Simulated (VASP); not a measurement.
# RbLuSe2 (P1) in VASP: single point with PBEsol

Aim: the single point of RbLuSe2 with PBEsol.

Everything below comes from runs of VASP 6.6.1. Logs are shortened: lines on timing, memory, paths and dates and some standing lists are left out, and cuts for length are marked.

## 1. The cell of the first run

The typed cell holds 4 atoms: a = 8.224 Å, b = 8.224 Å, c = 8.224 Å, α = 29.08°, β = 29.08°, γ = 29.08°.

## 2. Single point, PBEsol

File INCAR:

```
SYSTEM = RbLuSe2
ALGO = Normal
EDIFF = 1E-7
ENCUT = 520
GGA = PS
ISIF = 2
ISMEAR = -1
LASPH = .TRUE.
LCHARG = .FALSE.
LREAL = .FALSE.
LWAVE = .FALSE.
NBANDS = 31
NELM = 60
PREC = Accurate
SIGMA = 0.08
```

File KPOINTS:

```
k-points
0
G
  5 5 5
  0 0 0
```

File POSCAR:

```
RbLuSe2
1.0
    2.0647000000      1.1920551008      7.8713333333
   -2.0647000000      1.1920551008      7.8713333333
    0.0000000000     -2.3841102016      7.8713333333
Rb Lu Se
1 1 2
Direct
    0.0046284425     -0.0105873273      0.0069294955
    0.5022808969      0.5049694231      0.4962962202
    0.2400618693      0.2342716818      0.2230176813
    0.7498754007      0.7661765582      0.7776886611
```

Potentials or basis: VASP PAW PBE potentials, release 64 (Rb_sv, Lu, Se).

Command:

```
$ cat potpaw_PBE.64/Rb_sv/POTCAR potpaw_PBE.64/Lu/POTCAR potpaw_PBE.64/Se/POTCAR > POTCAR
$ mpirun -np 1 vasp_std > vasp.out
```

OUTCAR:

```text
SYSTEM = RbLuSe2
   EDIFF = 1E-7
   ENCUT = 520
   GGA = PS
   ISIF = 2
   ISMEAR = -1
   LASPH = .TRUE.
   LREAL = .FALSE.
   NELM = 60
   PREC = Accurate

 ion  position               nearest neighbor table
   1  0.005  0.989  0.007-   4 3.27   4 3.33   3 3.34   4 3.35   3 3.37   3 3.42   2 4.56   2 4.58
                             2 4.59   2 4.61   2 4.63   2 4.64
   2  0.502  0.505  0.496-   3 2.82   3 2.82   4 2.85   3 2.85   4 2.91   4 2.95   1 4.56   1 4.58
                             1 4.59   1 4.61   1 4.63   1 4.64
   3  0.240  0.234  0.223-   2 2.82   2 2.82   2 2.85   1 3.34   1 3.37   1 3.42
   4  0.750  0.766  0.778-   2 2.85   2 2.91   2 2.95   1 3.27   1 3.33   1 3.35

  LATTYP: Found a trigonal (rhomboedric) cell.
 ALAT       =     8.2244677577
 COS(alpha) =     0.8739542211

  Lattice vectors:

 A1 = (   2.0647000000,   1.1920551008,   7.8713333333)
 A2 = (  -2.0647000000,   1.1920551008,   7.8713333333)
 A3 = (   0.0000000000,  -2.3841102016,   7.8713333333)

Analysis of symmetry for initial positions (statically):
=====================================================================
 Subroutine PRICEL returns:
 Original cell was already a primitive cell.

 Routine SETGRP: Setting up the symmetry group for a
 trigonal (rhombohedral) supercell.

 Subroutine GETGRP returns: Found  1 space group operations
 (whereof  1 operations were pure point group operations)
 out of a pool of 12 trial point group operations.

The static configuration has the point symmetry C_1 .

Analysis of symmetry for dynamics (positions and initial velocities):
=====================================================================
 Subroutine PRICEL returns:
 Original cell was already a primitive cell.

 Routine SETGRP: Setting up the symmetry group for a
 trigonal (rhombohedral) supercell.

 Subroutine GETGRP returns: Found  1 space group operations
 (whereof  1 operations were pure point group operations)
 out of a pool of 12 trial point group operations.

The dynamic configuration has the point symmetry C_1 .

 Subroutine INISYM returns: Found  1 space group operations
 (whereof  1 operations are pure point group operations),
 and found     1 'primitive' translations

----------------------------------------------------------------------------------------

                                     Primitive cell

  volume of cell :     116.2393

  direct lattice vectors                    reciprocal lattice vectors
     2.064700000  1.192055101  7.871333333     0.242165932  0.139814566  0.042347760
    -2.064700000  1.192055101  7.871333333    -0.242165932  0.139814566  0.042347760
[... 92 lines left out ...]
   NSW    =      0    number of steps for IOM
   IBRION =     -1    ionic relax: 0-MD 1-quasi-New 2-CG
   NFREE  =      0    steps in history (QN), initial steepest desc. (CG)
   ISIF   =      2    stress and relaxation
   ISYM   =      2    0-nonsym 1-usesym 2-fastsym
   POTIM  = 0.5000    time-step for ionic-motion
   TEBEG  =    0.0;   TEEND  =   0.0 temperature during run
   PSTRESS=    0.0 pullay stress
   NELECT =      46.0000    total number of electrons
   NUPDOWN=      -1.0000    fix difference up-down
   EMIN   =  10.00;   EMAX   =-10.00  energy-range for DOS
   EFERMI =   0.00;   METHOD = LEGACY
   ISMEAR =    -1;   SIGMA  =   0.08  broadening in eV -4-tet -1-fermi 0-gaus
   EFERMI_NEDOS =   21; number of points for ismear=-14 and -15
   IALGO  =     38    algorithm
   IMIX   =      4    mixing-type and parameters
     AMIX     =   0.40;   BMIX     =  1.00
     AMIX_MAG =   1.60;   BMIX_MAG =  1.00
  volume/ion in A,a.u.               =      29.06       196.11
  Fermi-wavevector in a.u.,A,eV,Ry     =   1.201923  2.271304 19.655220  1.444618
  Thomas-Fermi vector in A             =   2.337718
   LORBIT       =      0    0 simple, 1 ext, 2 COOP (PROOUT), +10 PAW based schemes
   GGA     = PS    functional components
   LHFCALC =     F    Hartree Fock is set to
   AEXX    =    0.0000 exact exchange contribution
   IVDW    =     0    specifies the selected vdW correction
   LEPSILON=     F    determine dielectric tensor
   LRPA    =     F    only Hartree local field effects (RPA)
 non-spin polarized calculation
  energy-cutoff  :      520.00
  volume of cell :      116.24
 maximum number of plane-waves:      3179
 NGX is ok and might be reduce to    64
   NGX = 31   NGY = 31   NGZ = 31

 number of electron      46.0000003 magnetization

 Free energy of the ion-electron system (eV)
  ---------------------------------------------------
  ext. energy  EPLUGINS =         0.00000000
  ---------------------------------------------------
  free energy    TOTEN  =       -20.32974008 eV

  energy without entropy =      -20.32973755  energy(sigma->0) =      -20.32973882

 E-fermi :   2.4144     XC(G=0):  -9.2583

 val. band max:        1.5440437011   @ k =   0.0000   0.0000   0.0000
 cond. band min:       3.3323980813   @ k =  -0.4000  -0.4000   0.2000
 fundamental gap:      1.7883543803
 Fermi energy:         2.4144332045

 k-point     1 :       0.0000    0.0000    0.0000
  band No.  band energies     occupation
      1     -54.1775      2.00000
      2     -24.8578      2.00000
      3     -24.8009      2.00000
      4     -24.7882      2.00000
      5     -24.6571      2.00000
      6     -10.6088      2.00000
[... 805 lines left out ...]
     30       7.2789      0.00000
     31       7.5248      0.00000

 [... further k-points ...]

------------------------ aborting loop because EDIFF is reached ----------------------------------------

  FORCE on cell =-STRESS in cart. coord.  units (eV):
  Direction    XX          YY          ZZ          XY          YZ          ZX
  --------------------------------------------------------------------------------------
  -------------------------------------------------------------------------------------
  Total       -1.0018449     -0.9671324     -1.1255508     -0.0014006     -0.2823463     -0.1296333
  in kB      -13.8088722    -13.3304151    -15.5139661     -0.0193048     -3.8917046     -1.7867930
  external PRESSURE =     -14.2177511 kB  Pullay stress =       0.0000000 kB

 VOLUME and BASIS-vectors are now :
 -----------------------------------------------------------------------------
  energy-cutoff  :      520.00
  volume of cell :      116.24
      direct lattice vectors                 reciprocal lattice vectors
     2.064700000  1.192055101  7.871333333     0.242165932  0.139814566  0.042347760
    -2.064700000  1.192055101  7.871333333    -0.242165932  0.139814566  0.042347760
     0.000000000 -2.384110202  7.871333333     0.000000000 -0.279629132  0.042347760

 POSITION                                       TOTAL-FORCE (eV/Angst)
 -----------------------------------------------------------------------------------
     -2.03328      1.16843      7.87897        -0.067189      0.014658     -0.010828
     -0.00555      0.01747     11.83492         0.011834     -0.045156     -0.509288
      0.01196      0.03373      5.48908        -0.063021     -0.144262     -0.262843
     -0.03366     -0.04688     18.05480         0.118376      0.174761      0.782959
 -----------------------------------------------------------------------------------
    total drift:                               -0.000052     -0.000034     -0.000025

  FREE ENERGIE OF THE ION-ELECTRON SYSTEM (eV)
  ---------------------------------------------------
  free  energy   TOTEN  =       -20.3297400816 eV

  energy  without entropy=      -20.3297375510  energy(sigma->0) =      -20.32973882
```

stdout:

```text
POSCAR found type information on POSCAR RbLuSe
 POSCAR found :  3 types and       4 ions
 scaLAPACK will be used
 -----------------------------------------------------------------------------
|                                                                             |
|                                                                             |
|     You enforced a specific xc type in the INCAR file but a different       |
|     I HOPE YOU KNOW WHAT YOU ARE DOING!                                     |
|                                                                             |
 -----------------------------------------------------------------------------

 LDA part: xc-table for (Slater+PW92), standard interpolation
 POSCAR, INCAR and KPOINTS ok, starting setup
 FFT: planning ... GRIDC
 FFT: planning ... GRID_SOFT
 FFT: planning ... GRID
 WAVECAR not read
 entering main loop
```

Wall time 15 min (1 thread of Intel Xeon Platinum 8488C (Sapphire Rapids), shared host); peak memory 0.72 GiB.

What came out:

- Free energy: -20.3297 eV
- Pressure: -1.4 GPa
- Largest force: 0.811 eV/Å
- Band gap on the k mesh: 1.79 eV (least direct gap 2.51 eV)

Forces on the atoms (eV/Å):
```
Rb  -0.067  0.015 -0.011
Lu   0.012 -0.045 -0.509
Se  -0.063 -0.144 -0.263
Se   0.118  0.175  0.783
```

Levels at points of the mesh, in eV from the valence-band top:
```tsv
k point	band 21	band 22	band 23	band 24	band 25	band 26
(0.00, 0.00, 0.00)	-0.42	-0.05	0.00	2.51	2.90	3.08
```

Caveat: the PAW data sets were made with another functional, which shifts forces and pressure a little; spin-orbit coupling is left out, which moves the levels of the heavy elements; an odd mesh through Γ misses points on the zone boundary, where band edges can lie.
